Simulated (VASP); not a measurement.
# PbAu2 (Fd-3m) in VASP: notebook, part 2 of 2

VASP 6.6.1. Earlier steps stand in the parts before.

## (3) Single point, r2SCAN (23.00 Å³/atom)

This run uses another cell than the first one, of 23.00 Å³/atom.

POSCAR

```
PbAu2
1.0
    0.0000000000      4.1013180892      4.1013180892
    4.1013180892      0.0000000000      4.1013180892
    4.1013180892      4.1013180892      0.0000000000
Pb Au
2 4
Direct
    0.0000000000      0.0000000000      0.0000000000
    0.2500000000      0.2500000000      0.2500000000
    0.6250000000      0.6250000000      0.6250000000
    0.1250000000      0.6250000000      0.6250000000
    0.6250000000      0.6250000000      0.1250000000
    0.6250000000      0.1250000000      0.6250000000
```

INCAR.step1

```
SYSTEM = PbAu2
PREC     = Accurate       ! precision mode
ENCUT    = 520            ! plane-wave cutoff, eV
ISMEAR   = 0              ! smearing method
SIGMA    = 0.02           ! smearing width, eV
LREAL    = .FALSE.        ! projectors in reciprocal space
LASPH    = .TRUE.         ! aspherical terms in the spheres
NELM     = 60             ! most SCF steps
NBANDS   = 45             ! bands
GGA      = PE             ! functional
ALGO     = Normal         ! electronic algorithm
EDIFF    = 1E-4           ! SCF threshold, eV
LWAVE    = .TRUE.         ! write WAVECAR
LCHARG   = .FALSE.        ! write CHGCAR
```

INCAR.step2

```
SYSTEM = PbAu2
PREC     = Accurate       ! precision mode
ENCUT    = 520            ! plane-wave cutoff, eV
EDIFF    = 1E-6           ! SCF threshold, eV
ISMEAR   = 0              ! smearing method
SIGMA    = 0.02           ! smearing width, eV
LREAL    = .FALSE.        ! projectors in reciprocal space
LASPH    = .TRUE.         ! aspherical terms in the spheres
NELM     = 60             ! most SCF steps
ALGO     = Normal         ! electronic algorithm
ISIF     = 2              ! what is computed and relaxed
LWAVE    = .FALSE.        ! write WAVECAR
LCHARG   = .FALSE.        ! write CHGCAR
METAGGA  = R2SCAN         ! meta-GGA
LMIXTAU  = .TRUE.       
NBANDS   = 45             ! bands
ISTART   = 1
```

KPOINTS

```
Automatic mesh
0
G
  8 8 8
  0 0 0
```

Potentials or basis: VASP PAW PBE potentials, release 64 (Pb_d, Au).

Command:

```bash
$ cat potpaw_PBE.64/Pb_d/POTCAR potpaw_PBE.64/Au/POTCAR > POTCAR
$ cp INCAR.step1 INCAR
$ mpirun -np 1 vasp_std > vasp.out
$ cp INCAR.step2 INCAR
$ mpirun -np 1 vasp_std > vasp.out
```

OUTCAR:

```text
SYSTEM = PbAu2
   PREC = Accurate
   ENCUT = 520
   EDIFF = 1E-6
   ISMEAR = 0
   LREAL = .FALSE.
   LASPH = .TRUE.
   NELM = 60
   ISIF = 2
   METAGGA = R2SCAN
   ISTART = 1

 ion  position               nearest neighbor table
   1  0.000  0.000  0.000-   4 3.40   6 3.40   6 3.40   3 3.40   4 3.40   5 3.40   3 3.40   3 3.40
                             5 3.40   4 3.40   5 3.40   6 3.40   2 3.55   2 3.55   2 3.55   2 3.55
   2  0.250  0.250  0.250-   4 3.40   6 3.40   3 3.40   3 3.40   4 3.40   5 3.40   3 3.40   5 3.40
                             6 3.40   4 3.40   5 3.40   6 3.40   1 3.55   1 3.55   1 3.55   1 3.55
   3  0.625  0.625  0.625-   4 2.90   5 2.90   6 2.90   5 2.90   6 2.90   4 2.90   1 3.40   2 3.40
                             1 3.40   2 3.40   1 3.40   2 3.40
   4  0.125  0.625  0.625-   3 2.90   5 2.90   6 2.90   3 2.90   5 2.90   6 2.90   1 3.40   2 3.40
                             2 3.40   1 3.40   1 3.40   2 3.40
   5  0.625  0.625  0.125-   3 2.90   3 2.90   4 2.90   6 2.90   6 2.90   4 2.90   1 3.40   2 3.40
                             1 3.40   2 3.40   1 3.40   2 3.40
   6  0.625  0.125  0.625-   3 2.90   5 2.90   3 2.90   4 2.90   5 2.90   4 2.90   1 3.40   2 3.40
                             1 3.40   2 3.40   1 3.40   2 3.40

  LATTYP: Found a face centered cubic cell.
 ALAT       =     8.2026361784

  Lattice vectors:

[... 190 lines left out ...]

 val. band max:        7.1163822626   @ k =  -0.2500   0.2500   0.0000
 cond. band min:       7.1742928415   @ k =  -0.2500   0.2500   0.0000
 fundamental gap:      0.0579105789
 Fermi energy:         7.1453376948

 k-point     1 :       0.0000    0.0000    0.0000
  band No.  band energies     occupation
      1     -10.3230      2.00000
      2     -10.3230      2.00000
      3     -10.3230      2.00000
      4     -10.3003      2.00000
      5     -10.3003      2.00000
      6     -10.1978      2.00000
[... 1141 lines left out ...]
     44      14.0862      0.00000
     45      14.3076      0.00000

 [... further k-points ...]
[... 5 lines left out ...]
  --------------------------------------------------------------------------------------
  -------------------------------------------------------------------------------------
  Total       -4.0692861     -4.0692861     -4.0692861      0.0000000      0.0000000      0.0000000
  in kB      -47.2528980    -47.2528980    -47.2528980      0.0000000      0.0000000      0.0000000
  external PRESSURE =     -47.2528980 kB  Pullay stress =       0.0000000 kB

 VOLUME and BASIS-vectors are now :
 -----------------------------------------------------------------------------
  energy-cutoff  :      520.00
  volume of cell :      137.97
      direct lattice vectors                 reciprocal lattice vectors
     0.000000000  4.101318089  4.101318089    -0.121912027  0.121912027  0.121912027
     4.101318089  0.000000000  4.101318089     0.121912027 -0.121912027  0.121912027
     4.101318089  4.101318089  0.000000000     0.121912027  0.121912027 -0.121912027

 POSITION                                       TOTAL-FORCE (eV/Angst)
 -----------------------------------------------------------------------------------
      0.00000      0.00000      0.00000         0.000000      0.000000      0.000000
      2.05066      2.05066      2.05066        -0.000000     -0.000000     -0.000000
      5.12665      5.12665      5.12665         0.000000     -0.000000      0.000000
      5.12665      3.07599      3.07599         0.000000     -0.000000      0.000000
      3.07599      3.07599      5.12665         0.000000     -0.000000      0.000000
      3.07599      5.12665      3.07599         0.000000     -0.000000      0.000000
 -----------------------------------------------------------------------------------
    total drift:                                0.000000      0.000000     -0.000000

  FREE ENERGIE OF THE ION-ELECTRON SYSTEM (eV)
  ---------------------------------------------------
  free  energy   TOTEN  =      -315.1836127803 eV

  energy  without entropy=     -315.1835477481  energy(sigma->0) =     -315.18358026
```

OUTCAR.step1:

```text
SYSTEM = PbAu2
   PREC = Accurate
   ENCUT = 520
   ISMEAR = 0
   LREAL = .FALSE.
   LASPH = .TRUE.
[... 1397 lines left out ...]
      5.12665      3.07599      3.07599         0.000000     -0.000000      0.000000
      3.07599      3.07599      5.12665         0.000000     -0.000000     -0.000000
      3.07599      5.12665      3.07599         0.000000     -0.000000     -0.000000
 -----------------------------------------------------------------------------------
    total drift:                                0.000000      0.000000     -0.000000

  FREE ENERGIE OF THE ION-ELECTRON SYSTEM (eV)
  ---------------------------------------------------
  free  energy   TOTEN  =       -20.4318103846 eV

  energy  without entropy=      -20.4318058337  energy(sigma->0) =      -20.43180811
```

It took 9.9 min on 1 thread of Intel Xeon Platinum 8488C (Sapphire Rapids), shared host; peak memory 0.44 GiB.

Results:

```yaml
Free_energy: -315.1836 eV
Pressure: -4.7 GPa
```

Caveat: the cell stands under tension; the PAW data sets were made with another functional, which shifts forces and pressure a little; spin-orbit coupling is left out, which moves the levels of the heavy elements.

## (4) Single point, r2SCAN (23.86 Å³/atom)

This run uses another cell than the first one, of 23.86 Å³/atom.

POSCAR, as its differences from that of step 3:

```diff
@@ -2,5 +2,5 @@
 1.0
-    0.0000000000      4.1013180892      4.1013180892
-    4.1013180892      0.0000000000      4.1013180892
-    4.1013180892      4.1013180892      0.0000000000
+    0.0000000000      4.1522713501      4.1522713501
+    4.1522713501      0.0000000000      4.1522713501
+    4.1522713501      4.1522713501      0.0000000000
 Pb Au
```

INCAR.step1

```
PREC = Accurate ; ENCUT = 520
ISMEAR = 0 ; SIGMA = 0.02
LREAL = False ; LASPH = True
NELM = 100 ; NBANDS = 45
GGA = PE ; ALGO = Normal
EDIFF = 1E-4 ; LWAVE = True
LCHARG = False
```

INCAR.step2

```
PREC = Accurate ; ENCUT = 520
EDIFF = 1E-6 ; ISMEAR = 0
SIGMA = 0.02 ; LREAL = False
LASPH = True ; NELM = 100
ALGO = Normal ; ISIF = 2
LWAVE = False ; LCHARG = False
METAGGA = R2SCAN ; LMIXTAU = True
NBANDS = 45 ; ISTART = 1
```

KPOINTS

```
regular mesh
0
Gamma
  8 8 8
```

Command:

```bash
$ cat potpaw_PBE.64/Pb_d/POTCAR potpaw_PBE.64/Au/POTCAR > POTCAR
$ cp INCAR.step1 INCAR
$ mpirun -np 1 vasp_std > vasp.out
$ cp INCAR.step2 INCAR
$ mpirun -np 1 vasp_std > vasp.out
```

It took 9.2 min on 1 thread of Intel Xeon Platinum 8488C (Sapphire Rapids), shared host; peak memory 0.45 GiB.

Results (log left out):

```yaml
Free_energy: -314.9951 eV
Pressure: -6.9 GPa
```

Levels at points of the mesh, in eV from the Fermi level:
| k point | band 33 | band 34 | band 35 | band 36 | band 37 | band 38 | band 39 | band 40 |
| --- | --- | --- | --- | --- | --- | --- | --- | --- |
| (0.00, 0.00, 0.00) | -1.58 | -0.41 | -0.41 | -0.41 | 0.93 | 1.26 | 1.26 | 1.26 |
| (0.50, 0.00, 0.00) | -1.95 | -1.58 | -0.70 | -0.70 | 1.23 | 1.23 | 1.79 | 3.48 |
| (0.50, 0.50, 0.00) | -2.81 | -2.81 | -0.87 | -0.87 | 2.67 | 2.67 | 3.81 | 3.81 |

Caveat: the cell stands under tension; the PAW data sets were made with another functional, which shifts forces and pressure a little; spin-orbit coupling is left out, which moves the levels of the heavy elements.

## (5) Overview

```tsv
cell	pressure (GPa)
a = 5.745 Å, angles 60.0°, 6 atoms	-2.5
a = 5.800 Å, angles 60.0°, 6 atoms	-4.7
a = 5.872 Å, angles 60.0°, 6 atoms	-6.9
```

Alike in all rows: task single point; level r2SCAN; potentials or basis VASP PAW PBE potentials, release 64 (Pb_d, Au); no spin polarisation; k mesh 8 × 8 × 8; cutoff (eV) 520; smearing gaussian 0.02 eV.

Caveats: the PAW data sets were made with another functional, which shifts forces and pressure a little; spin-orbit coupling is left out, which moves the levels of the heavy elements; the cell stands under tension (at least some runs).

Total energies depend on the potentials used, so only differences within one code and one set of settings carry meaning.
